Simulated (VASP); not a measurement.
# BeCo (Pm-3m) in VASP: single point with PBEsol

Aim: the single point of BeCo with PBEsol.

Program: VASP 6.6.1. These are calculated values, not measurements. Logs are shortened: lines on timing, memory, paths and dates and some standing lists are left out, and cuts for length are marked.

### 1 The cell of the first run

It takes space group Pm-3m (No. 221, cubic). Conventional cell: a = 2.580 Å, b = 2.580 Å, c = 2.580 Å, α = 90.00°, β = 90.00°, γ = 90.00°. Within 3.0 Å of Be (site symmetry m-3m) lie 8 Co at 2.23 Å and 6 Be at 2.58 Å. Co (site symmetry m-3m) has 8 Be at 2.23 Å and 6 Co at 2.58 Å within 3.0 Å.

### 2 Single point, PBEsol, collinear spin, ferromagnetic start

INCAR reads:

```
ALGO = Normal ; EDIFF = 1E-6
ENCUT = 520 ; GGA = PS
ISIF = 2 ; ISMEAR = -1
ISPIN = 2 ; LASPH = True
LCHARG = False ; LMAXMIX = 4
LORBIT = 11 ; LREAL = False
LWAVE = False ; MAGMOM = 0 0.4
NBANDS = 16 ; NELM = 150
PREC = Accurate ; SIGMA = 0.1
```

KPOINTS reads:

```
k-points
0
Gamma
  16 16 16
```

POSCAR reads:

```
BeCo
1.0
    2.5799400000      0.0000000000      0.0000000000
    0.0000000000      2.5799400000      0.0000000000
    0.0000000000      0.0000000000      2.5799400000
Be Co
1 1
Direct
    0.0000000000      0.0000000000      0.0000000000
    0.5000000000      0.5000000000      0.5000000000
```

Potentials or basis: VASP PAW PBE potentials, release 64 (Be, Co).

Launch:

```bash
> cat potpaw_PBE.64/Be/POTCAR potpaw_PBE.64/Co/POTCAR > POTCAR
> mpirun -np 1 vasp_std > vasp.out
```

OUTCAR:

```text
EDIFF = 1E-6
   ENCUT = 520
   GGA = PS
   ISIF = 2
   ISMEAR = -1
   ISPIN = 2
   LASPH = True
   LORBIT = 11
   LREAL = False
   NELM = 150
   PREC = Accurate

 ion  position               nearest neighbor table
   1  0.000  0.000  0.000-   2 2.23   2 2.23   2 2.23   2 2.23   2 2.23   2 2.23   2 2.23   2 2.23

   2  0.500  0.500  0.500-   1 2.23   1 2.23   1 2.23   1 2.23   1 2.23   1 2.23   1 2.23   1 2.23

  LATTYP: Found a simple cubic cell.
 ALAT       =     2.5799400000

  Lattice vectors:

 A1 = (   2.5799400000,   0.0000000000,   0.0000000000)
 A2 = (   0.0000000000,   2.5799400000,   0.0000000000)
 A3 = (   0.0000000000,   0.0000000000,   2.5799400000)

Analysis of symmetry for initial positions (statically):
=====================================================================
 Subroutine PRICEL returns:
 Original cell was already a primitive cell.

 Routine SETGRP: Setting up the symmetry group for a
 simple cubic supercell.

 Subroutine GETGRP returns: Found 48 space group operations
 (whereof 48 operations were pure point group operations)
 out of a pool of 48 trial point group operations.

The static configuration has the point symmetry O_h .

Analysis of symmetry for dynamics (positions and initial velocities):
=====================================================================
 Subroutine PRICEL returns:
 Original cell was already a primitive cell.

 Routine SETGRP: Setting up the symmetry group for a
 simple cubic supercell.

 Subroutine GETGRP returns: Found 48 space group operations
 (whereof 48 operations were pure point group operations)
 out of a pool of 48 trial point group operations.

The dynamic configuration has the point symmetry O_h .

Analysis of structural, dynamic, and magnetic symmetry:
=====================================================================
 Subroutine PRICEL returns:
 Original cell was already a primitive cell.

 Routine SETGRP: Setting up the symmetry group for a
 simple cubic supercell.

 Subroutine GETGRP returns: Found 48 space group operations
 (whereof 48 operations were pure point group operations)
 out of a pool of 48 trial point group operations.

The overall configuration has the point symmetry O_h .

 Subroutine INISYM returns: Found 48 space group operations
 (whereof 48 operations are pure point group operations),
 and found     1 'primitive' translations

----------------------------------------------------------------------------------------

[... 111 lines left out ...]
     AMIX     =   0.40;   BMIX     =  1.00
     AMIX_MAG =   1.60;   BMIX_MAG =  1.00
  volume/ion in A,a.u.               =       8.59        57.94
  Fermi-wavevector in a.u.,A,eV,Ry     =   1.411225  2.666828 27.096747  1.991555
  Thomas-Fermi vector in A             =   2.533098
   LORBIT       =     11    0 simple, 1 ext, 2 COOP (PROOUT), +10 PAW based schemes
   GGA     = PS    functional components
   LHFCALC =     F    Hartree Fock is set to
   AEXX    =    0.0000 exact exchange contribution
   IVDW    =     0    specifies the selected vdW correction
   LEPSILON=     F    determine dielectric tensor
   LRPA    =     F    only Hartree local field effects (RPA)
 spin polarized calculation
  energy-cutoff  :      520.00
  volume of cell :       17.17
 maximum number of plane-waves:       480
 NGX is ok and might be reduce to    20
   NGX =  9   NGY =  9   NGZ =  9

 number of electron      11.0000008 magnetization       0.3013957

 Free energy of the ion-electron system (eV)
  ---------------------------------------------------
  ext. energy  EPLUGINS =         0.00000000
  ---------------------------------------------------
  free energy    TOTEN  =       -12.41569565 eV

  energy without entropy =      -12.35216163  energy(sigma->0) =      -12.38392864

 E-fermi :   9.0059     XC(G=0): -12.7521

 val. band max:        9.0053167377   @ k =   0.5000   0.5000   0.3750
 cond. band min:       9.0062690204   @ k =   0.0625   0.0625   0.0625
 fundamental gap:      0.0009522827
 Fermi energy:         9.0059165025

 spin component 1

 k-point     1 :       0.0000    0.0000    0.0000
  band No.  band energies     occupation
      1      -0.6598      1.00000
      2       6.1376      1.00000
      3       6.1376      1.00000
      4       8.8077      0.87892
      5       8.8077      0.87892
      6       8.8077      0.87892
[... 435 lines left out ...]
      5       7.6467      1.00000
      6       8.7726      0.91158
[... 8 lines left out ...]
     15      34.7894      0.00000
     16      39.9102      0.00000

 [... further k-points ...]

 spin component 2

 k-point     1 :       0.0000    0.0000    0.0000
  band No.  band energies     occupation
      1      -0.6527      1.00000
      2       6.3580      1.00000
      3       6.3580      1.00000
      4       9.1707      0.16137
      5       9.1707      0.16136
      6       9.1707      0.16136
[... 435 lines left out ...]
      5       7.9623      0.99997
      6       9.1344      0.21677
[... 8 lines left out ...]
     15      34.8449      0.00000
     16      39.9292      0.00000

 [... further k-points ...]
[... 5 lines left out ...]
  --------------------------------------------------------------------------------------
  -------------------------------------------------------------------------------------
  Total       -0.3391424     -0.3391424     -0.3391424     -0.0000000      0.0000000     -0.0000000
  in kB      -31.6419968    -31.6419968    -31.6419968     -0.0000000      0.0000000     -0.0000000
  external PRESSURE =     -31.6419968 kB  Pullay stress =       0.0000000 kB

 VOLUME and BASIS-vectors are now :
 -----------------------------------------------------------------------------
  energy-cutoff  :      520.00
  volume of cell :       17.17
      direct lattice vectors                 reciprocal lattice vectors
     2.579940000  0.000000000  0.000000000     0.387605913  0.000000000  0.000000000
     0.000000000  2.579940000  0.000000000     0.000000000  0.387605913  0.000000000
     0.000000000  0.000000000  2.579940000     0.000000000  0.000000000  0.387605913

 POSITION                                       TOTAL-FORCE (eV/Angst)
 -----------------------------------------------------------------------------------
      0.00000      0.00000      0.00000         0.000000      0.000000      0.000000
      1.28997      1.28997      1.28997         0.000000      0.000000      0.000000
 -----------------------------------------------------------------------------------
    total drift:                               -0.000000      0.000000     -0.000000

  FREE ENERGIE OF THE ION-ELECTRON SYSTEM (eV)
  ---------------------------------------------------
  free  energy   TOTEN  =       -12.4156956523 eV

  energy  without entropy=      -12.3521616313  energy(sigma->0) =      -12.38392864

 total charge

# of ion       s       p       d       tot
------------------------------------------
    1        0.462   0.744   0.000   1.206
    2        0.489   0.587   7.439   8.514
--------------------------------------------------
tot          0.951   1.331   7.439   9.721

 magnetization (x)

# of ion       s       p       d       tot
------------------------------------------
    1       -0.004  -0.014   0.000  -0.018
    2        0.000   0.001   0.319   0.320
--------------------------------------------------
tot         -0.004  -0.013   0.319   0.303
```

stdout:

```text
POSCAR found type information on POSCAR BeCo
 POSCAR found :  2 types and       2 ions
 scaLAPACK will be used
 -----------------------------------------------------------------------------
|                                                                             |
|                                                                             |
|     You enforced a specific xc type in the INCAR file but a different       |
|     I HOPE YOU KNOW WHAT YOU ARE DOING!                                     |
|                                                                             |
 -----------------------------------------------------------------------------

 LDA part: xc-table for (Slater+PW92), standard interpolation
 POSCAR, INCAR and KPOINTS ok, starting setup
 FFT: planning ... GRIDC
 FFT: planning ... GRID_SOFT
 FFT: planning ... GRID
 WAVECAR not read
 entering main loop
```

It took 94 s on 1 thread of Intel Xeon Platinum 8488C (Sapphire Rapids), shared host; peak memory 0.19 GiB.

What came out:

```
Free energy                                           : -12.4157 eV
Pressure                                              : -3.2 GPa
Net moment                                            : 0.30 μB per cell
Site moments                                          : Be -0.02; Co +0.32 μB
Valence electrons inside the program's atomic spheres : Be 1.21; Co 8.51
```

Caveat: the PAW data sets were made with another functional, which shifts forces and pressure a little.
